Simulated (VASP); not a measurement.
# Co2Si with LDA: from relaxation to properties, part 8 of 8

Aim: relax Co2Si, then compute properties on the relaxed cell. The start is a cell from a database of measured crystal structures.

VASP 6.6.1; LDA, spin-polarised from a ferromagnetic start; plane waves and PAW (Co, Si).

So far. Step 13 (Volume scan with LDA, volume scale 1.06): The pressure falls from -9.79 to -14.06 GPa. The parabola predicted -13.93 GPa, +0.13 GPa off. Step 15 (Fit for LDA): The fitted volume lies +0.31 % from the relaxed one. At a finite cutoff and mesh the minimum of the energy and the zero of the stress don't quite coincide, and the relaxation stops at a threshold. The relaxed cell has a, b, c = 4.759, 3.634, 6.908 Å (conventional setting).

**16. Band structure (LDA), changed input**

This step: LDA, spin-polarised from a ferromagnetic start; plane waves and PAW (Co, Si) (VASP 6.6.1).

Levels along the symmetry lines show where the bands peak and cross; KPOINTS_OPT computes them in the converged potential. Some settings are moved from the usual, to see what they do.

INCAR

```
SYSTEM = Co2Si
PREC = Accurate
ENCUT = 350
EDIFF = 1E-06
NELM = 100
ISMEAR = 1
SIGMA = 0.2
LREAL = .FALSE.
ALGO = Normal
GGA = CA
NBANDS = 88
ISPIN = 2
MAGMOM = 2 2 2 2 2 2 2 2 0 0 0 0
LASPH = .TRUE.
LMAXMIX = 4
LORBIT = 11
LWAVE = .FALSE.
LCHARG = .FALSE.
KPAR = 8
ISYM = 0
```

POSCAR

```
Co2Si
1.0
    4.7585978394      0.0000000000      0.0000000000
    0.0000000000      3.6340139510      0.0000000000
    0.0000000000      0.0000000000      6.9083654600
Co Si
8 4
Direct
    0.9612816497      0.7500000000      0.2190710225
    0.0387183503      0.2500000000      0.7809289775
    0.5387183503      0.2500000000      0.7190710225
    0.4612816497      0.7500000000      0.2809289775
    0.8269580259      0.7500000000      0.5652619719
    0.1730419741      0.2500000000      0.4347380281
    0.6730419741      0.2500000000      0.0652619719
    0.3269580259      0.7500000000      0.9347380281
    0.3003515370      0.7500000000      0.6051071755
    0.6996484630      0.2500000000      0.3948928245
    0.1996484630      0.2500000000      0.1051071755
    0.8003515370      0.7500000000      0.8948928245
```

KPOINTS

```
Automatic mesh
0
Gamma
6 7 4
0 0 0
```

KPOINTS_OPT

```
Line mode
12
Line-mode
Reciprocal
  0.00000000   0.00000000   0.00000000 GAMMA
  0.00000000  -0.50000000   0.00000000 X

  0.00000000  -0.50000000   0.00000000 X
 -0.50000000  -0.50000000   0.00000000 S

 -0.50000000  -0.50000000   0.00000000 S
 -0.50000000   0.00000000   0.00000000 Y

 -0.50000000   0.00000000   0.00000000 Y
  0.00000000   0.00000000   0.00000000 GAMMA

  0.00000000   0.00000000   0.00000000 GAMMA
  0.00000000   0.00000000  -0.50000000 Z

  0.00000000   0.00000000  -0.50000000 Z
  0.00000000  -0.50000000  -0.50000000 U

  0.00000000  -0.50000000  -0.50000000 U
 -0.50000000  -0.50000000  -0.50000000 R

 -0.50000000  -0.50000000  -0.50000000 R
 -0.50000000   0.00000000  -0.50000000 T

 -0.50000000   0.00000000  -0.50000000 T
  0.00000000   0.00000000  -0.50000000 Z

 -0.50000000   0.00000000   0.00000000 Y
 -0.50000000   0.00000000  -0.50000000 T

  0.00000000  -0.50000000  -0.50000000 U
  0.00000000  -0.50000000   0.00000000 X

 -0.50000000  -0.50000000   0.00000000 S
 -0.50000000  -0.50000000  -0.50000000 R
```

PAW data sets: Co and Si (LDA family, release 64).

Run with:

```console
$ mpirun -np 8 vasp_std
```

Log:

```text
[... set-up lines as in an earlier step ...]
 entering main loop
       N       E                     dE             d eps       ncg     rms          rms(c)
DAV:   1     0.585444000533E+03    0.58544E+03   -0.24417E+04 30272   0.938E+02
DAV:   2    -0.319612447327E+02   -0.61741E+03   -0.55436E+03 30272   0.253E+02
DAV:   3    -0.103412056065E+03   -0.71451E+02   -0.61559E+02 32280   0.977E+01
DAV:   4    -0.106211746887E+03   -0.27997E+01   -0.27710E+01 34672   0.219E+01
DAV:   5    -0.106285855048E+03   -0.74108E-01   -0.74081E-01 40624   0.276E+00    0.413E+01
DAV:   6    -0.107287144437E+03   -0.10013E+01   -0.54923E+01 38032   0.860E+01    0.301E+01
DAV:   7    -0.992932114820E+02    0.79939E+01   -0.36286E+01 36608   0.769E+01    0.248E+01
DAV:   8    -0.990598394881E+02    0.23337E+00   -0.15787E+01 38008   0.621E+01    0.209E+01
DAV:   9    -0.961636268726E+02    0.28962E+01   -0.37482E+00 39672   0.280E+01    0.440E+00
DAV:  10    -0.961623209841E+02    0.13059E-02   -0.75913E-01 37728   0.470E+00    0.227E+00
DAV:  11    -0.961468697679E+02    0.15451E-01   -0.61003E-02 39872   0.194E+00    0.111E+00
DAV:  12    -0.961642703402E+02   -0.17401E-01   -0.69908E-02 39256   0.280E+00    0.180E+00
DAV:  13    -0.961448987346E+02    0.19372E-01   -0.72198E-02 37896   0.276E+00    0.409E-01
DAV:  14    -0.961492835332E+02   -0.43848E-02   -0.18498E-02 41320   0.140E+00    0.860E-01
DAV:  15    -0.961449222651E+02    0.43613E-02   -0.12277E-02 37432   0.127E+00    0.242E-01
DAV:  16    -0.961454665229E+02   -0.54426E-03   -0.24238E-03 43280   0.487E-01    0.313E-01
DAV:  17    -0.961451581129E+02    0.30841E-03   -0.14047E-03 37128   0.421E-01    0.137E-01
DAV:  18    -0.961456029468E+02   -0.44483E-03   -0.88780E-04 38760   0.353E-01    0.230E-01
DAV:  19    -0.961454668186E+02    0.13613E-03   -0.77212E-04 38824   0.334E-01    0.103E-01
DAV:  20    -0.961455859495E+02   -0.11913E-03   -0.17495E-04 39672   0.907E-02    0.809E-02
DAV:  21    -0.961457086457E+02   -0.12270E-03   -0.13026E-04 39144   0.133E-01    0.100E-01
DAV:  22    -0.961457353655E+02   -0.26720E-04   -0.13981E-04 39576   0.135E-01    0.634E-02
DAV:  23    -0.961458367606E+02   -0.10140E-03   -0.19865E-04 39112   0.123E-01    0.429E-02
DAV:  24    -0.961459173558E+02   -0.80595E-04   -0.24449E-04 40288   0.134E-01    0.287E-02
DAV:  25    -0.961459513386E+02   -0.33983E-04   -0.11072E-04 44880   0.702E-02    0.308E-02
DAV:  26    -0.961459719026E+02   -0.20564E-04   -0.61196E-05 38384   0.724E-02    0.175E-02
DAV:  27    -0.961459915158E+02   -0.19613E-04   -0.99064E-05 40200   0.836E-02    0.136E-02
DAV:  28    -0.961460029494E+02   -0.11434E-04   -0.84123E-05 42256   0.697E-02    0.958E-03
DAV:  29    -0.961460086384E+02   -0.56890E-05   -0.45527E-05 43496   0.492E-02    0.673E-03
DAV:  30    -0.961460108889E+02   -0.22506E-05   -0.19714E-05 40856   0.331E-02    0.421E-03
DAV:  31    -0.961460114807E+02   -0.59173E-06   -0.92298E-06 33672   0.228E-02
   1 F= -.96146011E+02 E0= -.96140634E+02  d E =-.161321E-01  mag=    -0.0085
 Start KPOINTS_OPT (optional k-point list driver)
k-point batch [1-86\144]
       N       E                     dE             ncg
DAV:   1     0.127499300835E+06   -0.26590E+03    30280
DAV:   2     0.758640042973E+05   -0.51635E+05    30272
DAV:   3     0.700044728792E+05   -0.58595E+04    32496
DAV:   4     0.697831185763E+05   -0.22135E+03    34704
DAV:   5     0.697764456500E+05   -0.66729E+01    44608
DAV:   6     0.697763787626E+05   -0.66887E-01    44128
DAV:   7     0.697763775731E+05   -0.11895E-02    44632
DAV:   8     0.697763775579E+05   -0.15235E-04    30136
DAV:   9     0.697763775554E+05   -0.25173E-05    23296
DAV:  10     0.697763775544E+05   -0.97998E-06    20856
k-point batch [87-144\144]
       N       E                     dE             ncg
DAV:   1     0.137456328428E+06   -0.20777E+05    20424
DAV:   2     0.102588439544E+06   -0.34868E+05    20416
DAV:   3     0.986026374959E+05   -0.39858E+04    21792
DAV:   4     0.984525175320E+05   -0.15012E+03    23552
DAV:   5     0.984480126450E+05   -0.45049E+01    30224
DAV:   6     0.984479705004E+05   -0.42145E-01    29376
DAV:   7     0.984479697483E+05   -0.75212E-03    30272
DAV:   8     0.984479697384E+05   -0.98162E-05    20152
DAV:   9     0.984479697368E+05   -0.16461E-05    15768
DAV:  10     0.984479697362E+05   -0.64181E-06    13752
```

It took 5.1 min on 8 MPI ranks of AMD EPYC 9R45, shared host; peak memory 9.5 GiB.

Parts of OUTCAR (step 16):

```text
   k-points           NKPTS =     86   k-points in BZ     NKDIM =     86   number of bands    NBANDS=     88

   ENCUT  =  350.0 eV  25.72 Ry    5.07 a.u.   7.26  5.54 10.54*2*pi/ulx,y,z

   NELECT =      88.0000    total number of electrons

 E-fermi :  12.4551

 spin component 1
 k-point     1 :       0.0000    0.0000    0.0000
  band No.  band energies     occupation
    ...
     40      12.0495      1.00729
     41      12.0878      1.01307
     42      12.1057      1.01654
     43      12.2643      1.01971
     44      12.4019      0.71666
     45      12.5095      0.27884
     46      12.5315      0.20144
     47      12.9634     -0.00096
     48      13.5021     -0.00000
     49      14.2613     -0.00000
    ...

 k-point     2 :       0.1667    0.0000    0.0000
  band No.  band energies     occupation
    ...
     40      11.9174      1.00048
     41      11.9941      1.00264
     42      12.2166      1.03529
     43      12.2502      1.02748
     44      12.3371      0.91555
     45      12.5263      0.21892
     46      12.7519     -0.02835
     47      12.9418     -0.00155
     48      13.8952     -0.00000
     49      14.8540     -0.00000
    ...

  Total        0.2183940      0.2415903      0.2314937     -0.0000000      0.0000003     -0.0000025
  in kB        2.9289393      3.2400315      3.1046235     -0.0000002      0.0000046     -0.0000331
  external PRESSURE =       3.0911981 kB  Pullay stress =       0.0000000 kB

 POSITION                                       TOTAL-FORCE (eV/Angst)
 -----------------------------------------------------------------------------------
      4.57435      2.72551      1.51342        -0.001034     -0.000000      0.004063
      0.18425      0.90850      5.39494         0.001035     -0.000000     -0.004068
      2.56354      0.90850      4.96761         0.001032      0.000000      0.004071
      2.19505      2.72551      1.94076        -0.001030     -0.000000     -0.004071
      3.93516      2.72551      3.90504         0.003740      0.000000     -0.000227
      0.82344      0.90850      3.00333        -0.003746     -0.000000      0.000234
      3.20274      0.90850      0.45085        -0.003744      0.000000     -0.000235
      1.55586      2.72551      6.45751         0.003744     -0.000000      0.000227
      1.42925      2.72551      4.18030         0.007644      0.000000     -0.000733
      3.32935      0.90850      2.72806        -0.007638      0.000000      0.000743
      0.95005      0.90850      0.72612        -0.007630      0.000000     -0.000756
      3.80855      2.72551      6.18225         0.007627     -0.000000      0.000751
 -----------------------------------------------------------------------------------
    total drift:                                0.000005      0.000000      0.000001

  FREE ENERGIE OF THE ION-ELECTRON SYSTEM (eV)
  ---------------------------------------------------
  free  energy   TOTEN  =       -96.1460114807 eV

  energy  without entropy=      -96.1298793790  energy(sigma->0) =      -96.14063411

 magnetization (x)
# of ion       s       p       d       tot
------------------------------------------
    1        0.000   0.000  -0.001  -0.001
    2        0.000   0.000  -0.001  -0.001
    3        0.000   0.000  -0.001  -0.001
    4        0.000   0.000  -0.001  -0.001
    5        0.000   0.000  -0.000  -0.000
    6        0.000   0.000  -0.000  -0.000
    7        0.000   0.000  -0.000  -0.000
    8        0.000   0.000  -0.000  -0.000
    9        0.000   0.000   0.000   0.000
   10        0.000   0.000   0.000   0.000
   11        0.000   0.000   0.000   0.000
   12        0.000   0.000   0.000   0.000
--------------------------------------------------
tot          0.000   0.000  -0.004  -0.004

[... 1 part as in an earlier step ...]

[... 16 further parts left out ...]
```

ISYM = 0 switches symmetry off, which costs time and should not change a single point. The cutoff falls from 400 to 350 eV, which shrinks the basis; the stress suffers most (Pulay stress), and PAW energies need not rise evenly as the basis shrinks.

This step gave:

```yaml
scf_cycles: 31
bands: 88
irreducible_k_points: 86
free_energy_toten: -96.1460 eV
energy_at_zero_smearing: -96.1406 eV
fermi_energy: 12.46 eV
pressure: 0.3091 GPa
moment_of_the_cell_from_the_last_line_of_the_log: -0.0085 μB
```

Spin moment in the PAW sphere by atom:

```
atom  spin moment in the PAW sphere (μB)
 Co1                             -0.0010
 Co2                             -0.0010
 Co3                             -0.0010
 Co4                             -0.0010
 Co5                              0.0000
 Co6                              0.0000
 Co7                              0.0000
 Co8                              0.0000
 Si9                              0.0000
Si10                              0.0000
Si11                              0.0000
Si12                              0.0000
```

Both spin channels agree. Electronic bands along the path, in eV, zero at the Fermi level; # counts the bands kept:

```
          point    #39    #40    #41    #42    #43    #44   #45   #46
              Γ  -0.37  -0.35  -0.19  -0.05   0.05   0.08  0.51  1.05
0.45 of the way  -0.66  -0.34  -0.27   0.00   0.03   0.49  0.51  1.04
              X  -0.85  -0.85  -0.44  -0.44   0.07   0.07  0.11  0.11
0.55 of the way  -0.68  -0.68  -0.42  -0.42   0.14   0.14  0.20  0.20
              S  -0.49  -0.49  -0.49  -0.49   0.32   0.32  0.32  0.32
0.55 of the way  -0.40  -0.40  -0.28  -0.28   0.06   0.06  0.99  0.99
              Y  -0.24  -0.24  -0.23  -0.23   0.06   0.06  2.38  2.38
0.55 of the way  -0.53  -0.27  -0.17  -0.08   0.07   0.18  0.75  1.79
              Γ  -0.37  -0.35  -0.19  -0.05   0.05   0.08  0.51  1.05
0.55 of the way  -0.38  -0.28  -0.13   0.03   0.04   0.26  0.51  0.92
              Z  -0.15  -0.15  -0.03  -0.03   0.03   0.03  0.70  0.70
0.55 of the way  -0.51  -0.51  -0.22  -0.22   0.25   0.25  0.50  0.50
              U  -0.82  -0.82  -0.35  -0.35   0.04   0.04  0.56  0.56
0.45 of the way  -0.83  -0.83  -0.28  -0.28   0.04   0.04  0.50  0.50
              R  -0.62  -0.62  -0.62  -0.62   0.36   0.36  0.36  0.36
0.55 of the way  -0.52  -0.52  -0.25  -0.25   0.70   0.70  1.15  1.15
              T  -0.33  -0.33   0.07   0.07   0.62   0.62  1.17  1.17
0.55 of the way  -0.21  -0.21   0.05   0.05   0.31   0.31  1.10  1.10
              Z  -0.15  -0.15  -0.03  -0.03   0.03   0.03  0.70  0.70
      jump to Y  -0.24  -0.24  -0.23  -0.23   0.06   0.06  2.38  2.38
0.45 of the way  -0.30  -0.30   0.02   0.02   0.07   0.07  2.26  2.26
              T  -0.33  -0.33   0.07   0.07   0.62   0.62  1.17  1.17
      jump to U  -0.82  -0.82  -0.35  -0.35   0.04   0.04  0.56  0.56
0.45 of the way  -0.83  -0.83  -0.41  -0.41  -0.01  -0.01  0.35  0.35
              X  -0.85  -0.85  -0.44  -0.44   0.07   0.07  0.11  0.11
      jump to S  -0.49  -0.49  -0.49  -0.49   0.32   0.32  0.32  0.32
```

Of the projections kept (Co, Si), the largest for each band there; the rest of the weight can lie on other orbitals:

```
point      #39      #40      #41      #42      #43      #44      #45      #46
    Γ  Co 0.97  Co 1.00  Co 0.97  Co 1.00  Co 1.00  Co 1.00  Co 0.97  Co 0.96
    X  Co 0.99  Co 0.99  Co 0.99  Co 0.99  Co 1.00  Co 1.00  Co 0.99  Co 0.99
    S  Co 1.00  Co 1.00  Co 1.00  Co 1.00  Co 0.97  Co 0.97  Co 0.97  Co 0.97
    Y  Co 0.99  Co 0.99  Co 0.99  Co 0.99  Co 1.00  Co 1.00  Co 0.85  Co 0.85
    Γ  Co 0.97  Co 1.00  Co 0.97  Co 1.00  Co 1.00  Co 1.00  Co 0.97  Co 0.96
    Z  Co 0.98  Co 0.98  Co 0.99  Co 0.99  Co 0.96  Co 0.96  Co 0.96  Co 0.96
```

Against the sound run “Band structure (LDA)”, the energy at zero smearing moves by -1.2 meV an atom, the pressure by -0.02 GPa and the Fermi level by +0.01 eV.

**17. Outcome**

```yaml
relaxed_volume: 9.955 Å³/atom
relaxed_conventional_cell_a_b_c: 4.759, 3.634, 6.908 Å
space_group_after_relaxing_within_0p02_a: Pnma (No. 62)
moment_of_the_cell_8x11x6_mesh: 1.21 μB
largest_site_moment_8x11x6_mesh: 0.202 μB on Co1
band_gap: none, a metal
dos_at_the_fermi_level: 10.2 states/eV/cell
bulk_modulus_from_the_fit: 277 GPa
volume_from_the_fit: 9.99 Å³/atom
```

With LDA, Co2Si relaxes to 9.955 Å³/atom in space group Pnma, comes out as a metal, keeps moments of up to 0.202 μB (8×11×6 mesh) and has a bulk modulus of 277 GPa at fixed shape and positions, an upper bound. Against the listed cell the volume lies -8.6 % (a -3.2 %, b -2.8 %, c -2.8 %). Band structure (LDA): Of the bands kept, 4 cross the Fermi level on this path. Band structure (LDA), changed input: Of the bands kept, 4 cross the Fermi level on this path. Only the typed magnetic starts were tried, so the magnetic ground state may differ and with it the other results. No search among competing phases was made, and a listed structure need not be the one stable at ambient conditions. All values are for a static lattice at zero temperature.

[Lines on the potential files, build, host, timing and source positions are cut from VASP's logs without a mark.]

[Logs are printed without paths, hosts, clocks, repeated set-up lines and the standing remarks that a program may print on its own settings, such as how far it seeks lower states.]

[Hosts, paths, dates, database ids (printed as entryN), source tags and the programs' standing remarks are cut or masked in the printed files.]

[A measured line is paired with the nearest computed mode of its activity, which favours agreement.]

[In band tables of VASP the shares of atoms and orbitals are scaled to a sum of 1 inside the atoms' spheres.]
